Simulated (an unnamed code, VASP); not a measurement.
# CSeS: VASP beside the unnamed code, part 2 of 2

Aim: how closely do two programs agree when they are given the same cell, functional and k mesh? The cell is taken from a series of runs on this material, whose earlier steps may have relaxed, scaled, displaced or heated it; both programs get it as it stands.

VASP 6.6.1 and the unnamed code.

So far. Step 5 (VASP: single point, PBE, pair 2): The run ends at a pressure of -0.07 GPa, with forces up to 0.31 eV/Å.

## (6) the unnamed code: single point, PBE, pair 2

Level of this step: the unnamed code beside VASP: Kohn-Sham DFT, plane waves, PBE (unnamed code).

The same cell, functional and mesh now go to the unnamed code, which takes its cutoff from its data sets.

The cell is taken from a series of runs on this material, whose earlier steps may have relaxed, scaled, displaced or heated it; both programs get it as it stands.

input.yaml

```yaml
crystal:
  lattice:
    - [3.6073808748, -3.166346873, 0.0]
    - [3.6073808748, 3.166346873, 0.0]
    - [0.0, 0.0, 10.135520962]
  atoms:
    - { symbol: Se, position: [0.1738071974, 0.8261928026, 0.3735269694] }
    - { symbol: Se, position: [0.3261928026, 0.6738071974, 0.8735269694] }
    - { symbol: S, position: [0.8468921414, 0.1531078586, 0.6227803012] }
    - { symbol: S, position: [0.6531078586, 0.3468921414, 0.1227803012] }
    - { symbol: C, position: [0.4969696847, 0.5030303153, 0.0036927293] }
    - { symbol: C, position: [0.0030303153, -0.0030303153, 0.5036927293] }
kpoints:
  mp_grid: { grid: [5, 5, 3] }
scf:
  occupations: { method: fixed }
hamiltonian:
  xc: pbe
  pseudopotentials: { kind: paw }
output:
  optics:
    e_range: [0, 30]
    de: 0.05
    sigma: 0.1
    nscf_kmesh: { grid: [5, 5, 3] }
    bands: auto
```

The run is started by

```bash
> dft run input.yaml --threads 2 --pin off --max-ram 5120MiB --backend cpu --events-out ev --progress --plain --runs-dir out
```

Numbers of over 12 decimals in the logs are rounded to 6 here.

Output:

```text
[...]
Crystal: 6 atoms, lattice volume = 231.540 Å³
Basis set: ecut = 420 eV, 4463 PW (Γ)
Bands: 32, of which v1, the nominal top of the filled ones, is band 26 counted from 1 (25 counted from 0)
Symmetry: 4 space group operations
[...]
k-points: 18 of 75 (time reversal used)
[...]
--- Band table (eV; the first three rows and the last of 18) ---
  k-point 0: bands = [... 22 lower, -1.1973, -1.0620, -0.9546, -0.7977, 2.3394, 2.3405, 2.7915, 2.8860, ... 2 higher]
  k-point 1: bands = [... 22 lower, -1.1331, -1.0110, -0.9996, -0.8679, 2.4547, 2.4550, 2.6796, 2.7301, ... 2 higher]
  k-point 2: bands = [... 22 lower, -1.1090, -1.0615, -0.9243, -0.8372, 2.3512, 2.3849, 2.6964, 2.7810, ... 2 higher]
  k-point 17: bands = [... 22 lower, -1.1828, -1.1678, -0.9600, -0.8867, 2.4373, 2.4418, 2.7647, 2.8484, ... 2 higher]
[key lines of the parts left out:]
SCF converged after 12 iterations
Free energy (F): -13241.325091 eV
Fermi energy:    -0.724241 eV
```

Wall time 2.5 min (2 threads of Arm Neoverse V2, shared host).

## (7) Differences

What differs besides the data sets and the points named for the pairs above, as far as they apply: the data sets hold 52 valence electrons in the unnamed code (on its default PAW (the set named soft_2) files) and 32 in VASP. Total energies have different zeros and are not compared.

Both answers:

```tsv
quantity	unnamed code	VASP	difference
gap on the k mesh (eV)	2.955	2.965	-0.010
```

A gap on the mesh is an upper bound, since the band edges may lie between its points.

## (8) VASP: single point, RPBE

A single point takes one fixed geometry, so differences don't come from the geometry; what else differs is listed under the comparison.

INCAR

```
SYSTEM = CSeS
PREC = Accurate
ENCUT = 520
EDIFF = 1E-06
NELM = 120
ISMEAR = 0
SIGMA = 0.01
LREAL = .FALSE.
ALGO = Normal
GGA = RP
NBANDS = 22
LORBIT = 11
LWAVE = .FALSE.
LCHARG = .FALSE.
ISIF = 2
LASPH = .TRUE.
GGA_COMPAT = .FALSE.
EFERMI = MIDGAP
KPAR = 2
```

POSCAR

```
CSeS
1.0
    3.6073808748     -3.1663468730      0.0000000000
    3.6073808748      3.1663468730      0.0000000000
    0.0000000000      0.0000000000     10.1355209620
Se S C
2 2 2
Direct
    0.1738071974      0.8261928026      0.3735269694
    0.3261928026      0.6738071974      0.8735269694
    0.8468921414      0.1531078586      0.6227803012
    0.6531078586      0.3468921414      0.1227803012
    0.4969696847      0.5030303153      0.0036927293
    0.0030303153      0.9969696847      0.5036927293
```

KPOINTS

```
Automatic mesh
0
Gamma
5 5 3
0 0 0
```

The projector-augmented-wave data sets are Se, S and C (PBE family, release 64).

The run is started by

```bash
> mpirun -np 2 vasp_std
```

Output:

```text
[banner, memory and clock lines left out]
running    2 mpi-ranks, on    1 nodes
[...]
|                                                                             |
|               ----> ADVICE to this user running VASP <----                  |
|                                                                             |
|     You enforced a specific xc type in the INCAR file but a different       |
|     [... a line on the potential file left out ...]
|     I HOPE YOU KNOW WHAT YOU ARE DOING!                                     |
|                                                                             |

 LDA part: xc-table for (Slater+PW92), standard interpolation
 POSCAR, INCAR and KPOINTS ok, starting setup
[...]
entering main loop
       N       E                     dE             d eps       ncg     rms          rms(c)
DAV:   1     0.205543384958E+03    0.20554E+03   -0.12255E+04   792   0.115E+03
DAV:   2    -0.844182057667E+01   -0.21399E+03   -0.20782E+03  1142   0.211E+02
DAV:   3    -0.311429253003E+02   -0.22701E+02   -0.22454E+02   966   0.778E+01
DAV:   4    -0.317272430256E+02   -0.58432E+00   -0.58203E+00  1012   0.150E+01
[...]
DAV:  14    -0.297718949425E+02    0.44062E-05   -0.26378E-05   852   0.341E-02    0.582E-02
DAV:  15    -0.297718966689E+02   -0.17265E-05   -0.46374E-06   900   0.152E-02    0.273E-02
DAV:  16    -0.297718966805E+02   -0.11588E-07   -0.32651E-07   474   0.435E-03
   1 F= -.29771897E+02 E0= -.29771897E+02  d E =0.000000E+00
```

Parts of OUTCAR (step 8):

```text
  Total        0.7578702      1.1232540      1.2967234      0.0000000      0.0000000      0.0000000
  in kB        5.2441951      7.7725229      8.9728702      0.0000000      0.0000000      0.0000000
  external PRESSURE =       7.3298627 kB  Pullay stress =       0.0000000 kB

 POSITION                                       TOTAL-FORCE (eV/Angst)
 -----------------------------------------------------------------------------------
      3.60738      2.06568      3.78589         0.000000     -0.171651     -0.195917
      3.60738      1.10067      8.85365         0.000000      0.171651     -0.195917
      3.60738     -2.19676      6.31220         0.000000      0.008809     -0.021774
      3.60738     -0.96959      1.24444         0.000000     -0.008809     -0.021774
      3.60738      0.01919      0.03743         0.000000     -0.177571      0.217691
      3.60738      3.14716      5.10519         0.000000      0.177571      0.217691
 -----------------------------------------------------------------------------------
    total drift:                                0.000000     -0.000000     -0.000740

  FREE ENERGIE OF THE ION-ELECTRON SYSTEM (eV)
  ---------------------------------------------------
  free  energy   TOTEN  =       -29.7718966805 eV

  energy  without entropy=      -29.7718966805  energy(sigma->0) =      -29.77189668

[... 2 parts as in an earlier step ...]

[... 1 further part left out ...]
[key lines of the parts left out:]
E-fermi :  -0.5133
```

The run ends at a pressure of 0.73 GPa, with forces up to 0.28 eV/Å.

## (9) the unnamed code: single point, RPBE

The same cell, functional and mesh now go to the unnamed code, which takes its cutoff from its data sets.

The cell is taken from a series of runs on this material, whose earlier steps may have relaxed, scaled, displaced or heated it; both programs get it as it stands.

Changes to input.yaml since step 6:

```diff
@@ -17,3 +17,3 @@
 hamiltonian:
-  xc: pbe
+  xc: rpbe
   pseudopotentials: { kind: paw }
```

The run is started by

```bash
> dft run input.yaml --threads 2 --pin off --max-ram 5120MiB --backend cpu --events-out ev --progress --plain --runs-dir out
```

Output:

```text
[...]
Crystal: 6 atoms, lattice volume = 231.540 Å³
Basis set: ecut = 420 eV, 4463 PW (Γ)
Bands: 32, of which v1, the nominal top of the filled ones, is band 26 counted from 1 (25 counted from 0)
Symmetry: 4 space group operations
[...]
k-points: 18 of 75 (time reversal used)
[...]
--- Band table (eV; the first three rows and the last of 18) ---
  k-point 0: bands = [... 22 lower, -1.0922, -0.9630, -0.8588, -0.7073, 2.4679, 2.4684, 2.9027, 2.9944, ... 2 higher]
  k-point 1: bands = [... 22 lower, -1.0304, -0.9130, -0.9024, -0.7750, 2.5783, 2.5822, 2.7950, 2.8469, ... 2 higher]
  k-point 2: bands = [... 22 lower, -1.0081, -0.9617, -0.8295, -0.7451, 2.4801, 2.5135, 2.8244, 2.8931, ... 2 higher]
  k-point 17: bands = [... 22 lower, -1.0754, -1.0631, -0.8631, -0.7912, 2.5644, 2.5725, 2.8795, 2.9616, ... 2 higher]
[key lines of the parts left out:]
SCF converged after 12 iterations
Free energy (F): -13263.824240 eV
Fermi energy:    -0.636184 eV
```

Run time: 2.4 min. Hardware: 2 threads of Arm Neoverse V2, shared host.

## (10) Differences

What differs besides the data sets and the points named for the pairs above, as far as they apply: the data sets hold 52 valence electrons in the unnamed code (on its default PAW (the set named soft_2) files) and 32 in VASP; the unnamed code makes its cores anew for this functional, VASP keeps those of its PBE data sets. Total energies have different zeros and are not compared.

Compared:

```tsv
quantity	unnamed code	VASP	difference
gap on the k mesh (eV)	3.007	3.016	-0.008
```

A gap on the mesh is an upper bound, since the band edges may lie between its points.

## (11) Summary of results

| Property | Result |
| --- | --- |
| difference in gap on the k mesh (single point, PBE, pair 1) | -0.010 eV |
| difference in gap on the k mesh (single point, PBE, pair 2) | -0.0098 eV |
| difference in gap on the k mesh (single point, RPBE) | -0.0084 eV |

**Reading.** The difference in gap on the k mesh is -0.010 eV (single point, PBE, pair 1), within the 0.08 eV picked in this series as the mark of a large difference. The data sets hold unlike numbers of valence electrons (52 in the unnamed code and 32 in VASP), so part of the differences may come from the potentials. 1 further pair of this series is not shown here. Such differences can come from data sets, numerical settings and the points named under the comparisons, not from the functional's error against experiment.

[Lines on the potential files, build, host, timing and source positions are cut from VASP's logs without a mark.]

[Logs are printed without paths, hosts, clocks, repeated set-up lines and the standing remarks that a program may print on its own settings, such as how far it seeks lower states.]

[Hosts, paths, dates, database ids (printed as entryN), source tags and the programs' standing remarks are cut or masked in the printed files.]

[VASP runs that did not converge can be left out without a line of their own.]
